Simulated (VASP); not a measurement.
# Tl2Pd (I4/mcm) in VASP: notebook

Runs on Tl2Pd. Level: PBEsol. Tasks: single point.

All numbers are computed with VASP 6.6.1; they aren't measurements. Logs are shortened: lines on timing, memory, paths and dates and some standing lists are left out, and cuts for length are marked.

**1. The cell of the first run**

Symmetry: I4/mcm, No. 140, tetragonal system. Conventional cell: a = 6.712 Å, b = 6.712 Å, c = 5.748 Å, α = 90.00°, β = 90.00°, γ = 90.00°. Tl (site symmetry m2m) has 4 Pd at 2.89 Å and 11 Tl at 3.14 to 3.63 Å within 3.8 Å. Pd (site symmetry 422) has 2 Pd at 2.87 Å and 8 Tl at 2.89 Å within 3.8 Å.

**2. Single point, PBEsol**

INCAR reads:

```
ALGO = Fast ; EDIFF = 1E-6
ENCUT = 520 ; GGA = PS
ISIF = 2 ; ISMEAR = 0
LASPH = T ; LCHARG = F
LREAL = F ; LWAVE = F
NBANDS = 45 ; NELM = 100
PREC = Accurate ; SIGMA = 0.1
```

KPOINTS reads:

```
k-points
0
Gamma
  4 4 4
```

POSCAR reads:

```
Tl2Pd
1.0
   -3.3560000000      3.3560000000      2.8740000000
    3.3560000000     -3.3560000000      2.8740000000
    3.3560000000      3.3560000000     -2.8740000000
Tl Pd
4 2
Direct
    0.6656000000      0.1656000000      0.8312000000
    0.1656000000      0.3344000000      0.5000000000
    0.3344000000      0.8344000000      0.1688000000
    0.8344000000      0.6656000000      0.5000000000
    0.2500000000      0.2500000000      0.0000000000
    0.7500000000      0.7500000000      0.0000000000
```

Potentials or basis: VASP PAW PBE potentials, release 64 (Tl_d, Pd).

On the command line:

```console
cat potpaw_PBE.64/Tl_d/POTCAR potpaw_PBE.64/Pd/POTCAR > POTCAR
mpirun -np 1 vasp_std > vasp.out
```

OUTCAR:

```text
EDIFF = 1E-6
   ENCUT = 520
   GGA = PS
   ISIF = 2
   ISMEAR = 0
   LASPH = T
   LREAL = F
   NELM = 100
   PREC = Accurate

 ion  position               nearest neighbor table
   1  0.666  0.166  0.831-   5 2.89   6 2.89   5 2.89   6 2.89   3 3.14   3 3.29   3 3.29   2 3.54
                             4 3.54   4 3.54   2 3.54   2 3.63   4 3.63   4 3.63   2 3.63
   2  0.166  0.334  0.500-   6 2.89   5 2.89   5 2.89   6 2.89   4 3.14   4 3.29   4 3.29   3 3.54
                             1 3.54   3 3.54   1 3.54   1 3.63   3 3.63   3 3.63   1 3.63
   3  0.334  0.834  0.169-   5 2.89   6 2.89   5 2.89   6 2.89   1 3.14   1 3.29   1 3.29   4 3.54
                             2 3.54   4 3.54   2 3.54   4 3.63   2 3.63   4 3.63   2 3.63
   4  0.834  0.666  0.500-   5 2.89   6 2.89   6 2.89   5 2.89   2 3.14   2 3.29   2 3.29   3 3.54
                             1 3.54   3 3.54   1 3.54   1 3.63   3 3.63   1 3.63   3 3.63
   5  0.250  0.250  0.000-   6 2.87   6 2.87   1 2.89   3 2.89   2 2.89   2 2.89   4 2.89   4 2.89
                             1 2.89   3 2.89
   6  0.750  0.750  0.000-   5 2.87   5 2.87   1 2.89   3 2.89   2 2.89   4 2.89   2 2.89   4 2.89
                             3 2.89   1 2.89

  LATTYP: Found a body centered tetragonal cell.
 ALAT       =     6.7120000000
 C/A-ratio  =     0.8563766389

  Lattice vectors:

 A1 = (  -3.3560000000,   3.3560000000,   2.8740000000)
 A2 = (   3.3560000000,  -3.3560000000,   2.8740000000)
 A3 = (   3.3560000000,   3.3560000000,  -2.8740000000)

Analysis of symmetry for initial positions (statically):
=====================================================================
 Subroutine PRICEL returns:
 Original cell was already a primitive cell.

 Routine SETGRP: Setting up the symmetry group for a
 body centered tetragonal supercell.

 Subroutine GETGRP returns: Found 16 space group operations
 (whereof  8 operations were pure point group operations)
 out of a pool of 16 trial point group operations.

The static configuration has the point symmetry C_4h.
 The point group associated with its full space group is D_4h.

Analysis of symmetry for dynamics (positions and initial velocities):
=====================================================================
 Subroutine PRICEL returns:
 Original cell was already a primitive cell.

 Routine SETGRP: Setting up the symmetry group for a
 body centered tetragonal supercell.

 Subroutine GETGRP returns: Found 16 space group operations
 (whereof  8 operations were pure point group operations)
 out of a pool of 16 trial point group operations.

The dynamic configuration has the point symmetry C_4h.
 The point group associated with its full space group is D_4h.

 Subroutine INISYM returns: Found 16 space group operations
 (whereof  8 operations are pure point group operations),
 and found     1 'primitive' translations

----------------------------------------------------------------------------------------

                                     Primitive cell

  volume of cell :     129.4764

  direct lattice vectors                    reciprocal lattice vectors
    -3.356000000  3.356000000  2.874000000     0.000000000  0.148986889  0.173973556
     3.356000000 -3.356000000  2.874000000     0.148986889  0.000000000  0.173973556
     3.356000000  3.356000000 -2.874000000     0.148986889  0.148986889  0.000000000

  length of vectors
     5.548454560  5.548454560  5.548454560     0.229049976  0.229049976  0.210699279

  position of ions in fractional coordinates (direct lattice)
     0.665600000  0.165600000  0.831200000
     0.165600000  0.334400000  0.500000000
     0.334400000  0.834400000  0.168800000
     0.834400000  0.665600000  0.500000000
     0.250000000  0.250000000  0.000000000
     0.750000000  0.750000000  0.000000000

  ion indices of the primitive-cell ions
   primitive index   ion index
                 1           1
                 2           2
                 3           3
                 4           4
                 5           5
                 6           6

----------------------------------------------------------------------------------------

 KPOINTS: k-points

Automatic generation of k-mesh.
 Grid dimensions read from file:
 generate k-points for:    4    4    4

 Generating k-lattice:

  Cartesian coordinates                     Fractional coordinates (reciprocal lattice)
     0.000000000  0.037246722  0.043493389     0.250000000  0.000000000  0.000000000
     0.037246722  0.000000000  0.043493389     0.000000000  0.250000000  0.000000000
     0.037246722  0.037246722  0.000000000     0.000000000  0.000000000  0.250000000

  Length of vectors
     0.057262494  0.057262494  0.052674820

  Shift w.r.t. Gamma in fractional coordinates (k-lattice)
     0.000000000  0.000000000  0.000000000

 Subroutine IBZKPT returns following result:
 ===========================================

 Found     13 irreducible k-points:

 Following reciprocal coordinates:
            Coordinates               Weight
  0.000000  0.000000  0.000000      1.000000
  0.250000  0.000000  0.000000      8.000000
  0.500000  0.000000  0.000000      4.000000
  0.250000  0.250000  0.000000      8.000000
  0.500000  0.250000  0.000000     16.000000
 -0.250000  0.250000  0.000000      4.000000
  0.500000  0.500000  0.000000      2.000000
  0.250000  0.250000  0.250000      2.000000
 -0.250000  0.250000  0.250000      4.000000
  0.500000  0.500000  0.250000      4.000000
 -0.250000  0.500000  0.250000      8.000000
 -0.250000 -0.250000  0.250000      2.000000
  0.500000  0.500000  0.500000      1.000000
   k-points           NKPTS =     13   k-points in BZ     NKDIM =     13   number of bands    NBANDS=     45
   number of dos      NEDOS =    301   number of ions     NIONS =      6
   total plane-waves  NPLWV =  74088
   dimension x,y,z NGX =    42 NGY =   42 NGZ =   42
   dimension x,y,z NGXF=    84 NGYF=   84 NGZF=   84
   ions per type =               4   2
   NGX,Y,Z   is equivalent  to a cutoff of  12.58, 12.58, 12.58 a.u.
   NGXF,Y,Z  is equivalent  to a cutoff of  25.17, 25.17, 25.17 a.u.
 SYSTEM =  unknown system
   PREC   = accura    normal or accurate (medium, high low for compatibility)
   ISTART =      0    job   : 0-new  1-cont  2-samecut
   ICHARG =      2    charge: 1-file 2-atom 10-const
   ISPIN  =      1    spin polarized calculation?
   LNONCOLLINEAR =      F non collinear calculations
   LSORBIT =      F    spin-orbit coupling
   LASPH  =      T    aspherical Exc in radial PAW
   ENCUT  =  520.0 eV  38.22 Ry    6.18 a.u.  10.32 10.32 10.32*2*pi/ulx,y,z
   NELM   =    100;   NELMIN=  2; NELMDL= -5     # of ELM steps
   EDIFF  = 0.1E-05   stopping-criterion for ELM
   LREAL  =      F    real-space projection
   EDIFFG = 0.1E-04   stopping-criterion for IOM
   NSW    =      0    number of steps for IOM
   IBRION =     -1    ionic relax: 0-MD 1-quasi-New 2-CG
   NFREE  =      0    steps in history (QN), initial steepest desc. (CG)
   ISIF   =      2    stress and relaxation
   ISYM   =      2    0-nonsym 1-usesym 2-fastsym
   POTIM  = 0.5000    time-step for ionic-motion
   TEBEG  =    0.0;   TEEND  =   0.0 temperature during run
   PSTRESS=    0.0 pullay stress
   NELECT =      72.0000    total number of electrons
   NUPDOWN=      -1.0000    fix difference up-down
   EMIN   =  10.00;   EMAX   =-10.00  energy-range for DOS
   EFERMI =   0.00;   METHOD = LEGACY
   ISMEAR =     0;   SIGMA  =   0.10  broadening in eV -4-tet -1-fermi 0-gaus
   EFERMI_NEDOS =   21; number of points for ismear=-14 and -15
   IALGO  =     68    algorithm
   IMIX   =      4    mixing-type and parameters
     AMIX     =   0.40;   BMIX     =  1.00
     AMIX_MAG =   1.60;   BMIX_MAG =  1.00
  volume/ion in A,a.u.               =      21.58       145.62
  Fermi-wavevector in a.u.,A,eV,Ry     =   1.346239  2.544022 24.658641  1.812359
  Thomas-Fermi vector in A             =   2.474087
   LORBIT       =      0    0 simple, 1 ext, 2 COOP (PROOUT), +10 PAW based schemes
   GGA     = PS    functional components
   LHFCALC =     F    Hartree Fock is set to
   AEXX    =    0.0000 exact exchange contribution
   IVDW    =     0    specifies the selected vdW correction
   LEPSILON=     F    determine dielectric tensor
   LRPA    =     F    only Hartree local field effects (RPA)
 non-spin polarized calculation
 RMM-DIIS sequential band-by-band and
 Gauss-broadening in eV      SIGMA  =   0.10
  energy-cutoff  :      520.00
  volume of cell :      129.48
 maximum number of plane-waves:      3523
 NGX is ok and might be reduce to    42
   NGX = 21   NGY = 21   NGZ = 21

 number of electron      72.0000010 magnetization

 Free energy of the ion-electron system (eV)
  ---------------------------------------------------
  ext. energy  EPLUGINS =         0.00000000
  ---------------------------------------------------
  free energy    TOTEN  =       -23.23122188 eV

  energy without entropy =      -23.19042205  energy(sigma->0) =      -23.21082197

 E-fermi :   8.4706     XC(G=0): -11.5807

 val. band max:        8.4656625065   @ k =   0.2500   0.0000   0.0000
 cond. band min:       8.4770415434   @ k =   0.0000   0.0000   0.0000
 fundamental gap:      0.0113790370
 Fermi energy:         8.4706278293

 k-point     1 :       0.0000    0.0000    0.0000
  band No.  band energies     occupation
      1      -3.5533      2.00000
      2      -3.4418      2.00000
      3      -3.4121      2.00000
      4      -3.4121      2.00000
      5      -3.3581      2.00000
      6      -3.3520      2.00000
[... 37 lines left out ...]
     44      15.0389      0.00000
     45      15.0654      0.00000

 k-point     2 :       0.2500    0.0000    0.0000
  band No.  band energies     occupation
      1      -3.5329      2.00000
      2      -3.5221      2.00000
      3      -3.4654      2.00000
      4      -3.4211      2.00000
      5      -3.3510      2.00000
      6      -3.3308      2.00000
[... 520 lines left out ...]
 k-point    13 :       0.5000    0.5000    0.5000
  band No.  band energies     occupation
      1      -3.5749      2.00000
      2      -3.4980      2.00000
      3      -3.4714      2.00000
      4      -3.3639      2.00000
      5      -3.3060      2.00000
      6      -3.3060      2.00000
[... 37 lines left out ...]
     44      14.9914      0.00000
     45      15.8241      0.00000

------------------------ aborting loop because EDIFF is reached ----------------------------------------

  FORCE on cell =-STRESS in cart. coord.  units (eV):
  Direction    XX          YY          ZZ          XY          YZ          ZX
  --------------------------------------------------------------------------------------
  -------------------------------------------------------------------------------------
  Total        0.0553192      0.0553192      0.4736423      0.0000000     -0.0000000      0.0000000
  in kB        0.6845354      0.6845354      5.8609819      0.0000000     -0.0000000      0.0000000
  external PRESSURE =       2.4100175 kB  Pullay stress =       0.0000000 kB

 VOLUME and BASIS-vectors are now :
 -----------------------------------------------------------------------------
  energy-cutoff  :      520.00
  volume of cell :      129.48
      direct lattice vectors                 reciprocal lattice vectors
    -3.356000000  3.356000000  2.874000000     0.000000000  0.148986889  0.173973556
     3.356000000 -3.356000000  2.874000000     0.148986889  0.000000000  0.173973556
     3.356000000  3.356000000 -2.874000000     0.148986889  0.148986889  0.000000000

 POSITION                                       TOTAL-FORCE (eV/Angst)
 -----------------------------------------------------------------------------------
      1.11151      4.46751     -0.00000         0.031901      0.031901      0.000000
      2.24449      1.11151      0.00000        -0.031901      0.031901      0.000000
      2.24449     -1.11151      2.87400        -0.031901     -0.031901     -0.000000
      1.11151      2.24449      2.87400         0.031901     -0.031901      0.000000
      0.00000      0.00000      1.43700         0.000000      0.000000      0.000000
      0.00000      0.00000      4.31100         0.000000      0.000000      0.000000
 -----------------------------------------------------------------------------------
    total drift:                               -0.000000     -0.000000      0.000000

  FREE ENERGIE OF THE ION-ELECTRON SYSTEM (eV)
  ---------------------------------------------------
  free  energy   TOTEN  =       -23.2312218810 eV

  energy  without entropy=      -23.1904220546  energy(sigma->0) =      -23.21082197
```

It took 59 s on 1 thread of AMD EPYC 9R45 (Zen 5), shared host; peak memory 0.25 GiB.

What came out:

```yaml
Free_energy: -23.2312 eV
Pressure: 0.2 GPa
Largest_force: 0.045 eV/Å
Band_gap_on_the_k_mesh: zero (bands 36 and 37 overlap by 0.95 eV)
```

Forces on the atoms (eV/Å):
```
Tl   0.032  0.032  0.000
Tl  -0.032  0.032  0.000
Tl  -0.032 -0.032  0.000
Tl   0.032 -0.032  0.000
Pd   0.000  0.000  0.000
Pd   0.000  0.000  0.000
```

Levels at points of the mesh, in eV from the Fermi level:
```
           k point  band 34  band 35  band 36  band 37  band 38  band 39
(0.00, 0.00, 0.00)    -1.78    -0.58    -0.41    -0.41     0.01     0.53
(0.50, 0.00, 0.00)    -1.93    -1.48    -1.48     1.27     1.27     2.76
(0.50, 0.50, 0.00)    -1.95    -1.84    -0.18    -0.13     0.92     1.39
(0.50, 0.50, 0.50)    -2.16    -2.00    -0.32     0.95     3.40     3.98
```

Caveat: the PAW data sets were made with another functional, which shifts forces and pressure a little; spin-orbit coupling is left out, which moves the levels of the heavy elements.

(Continued in part 2 of 2.)

The gap in the log of VASP goes by the Fermi energy; the results here count the filled bands.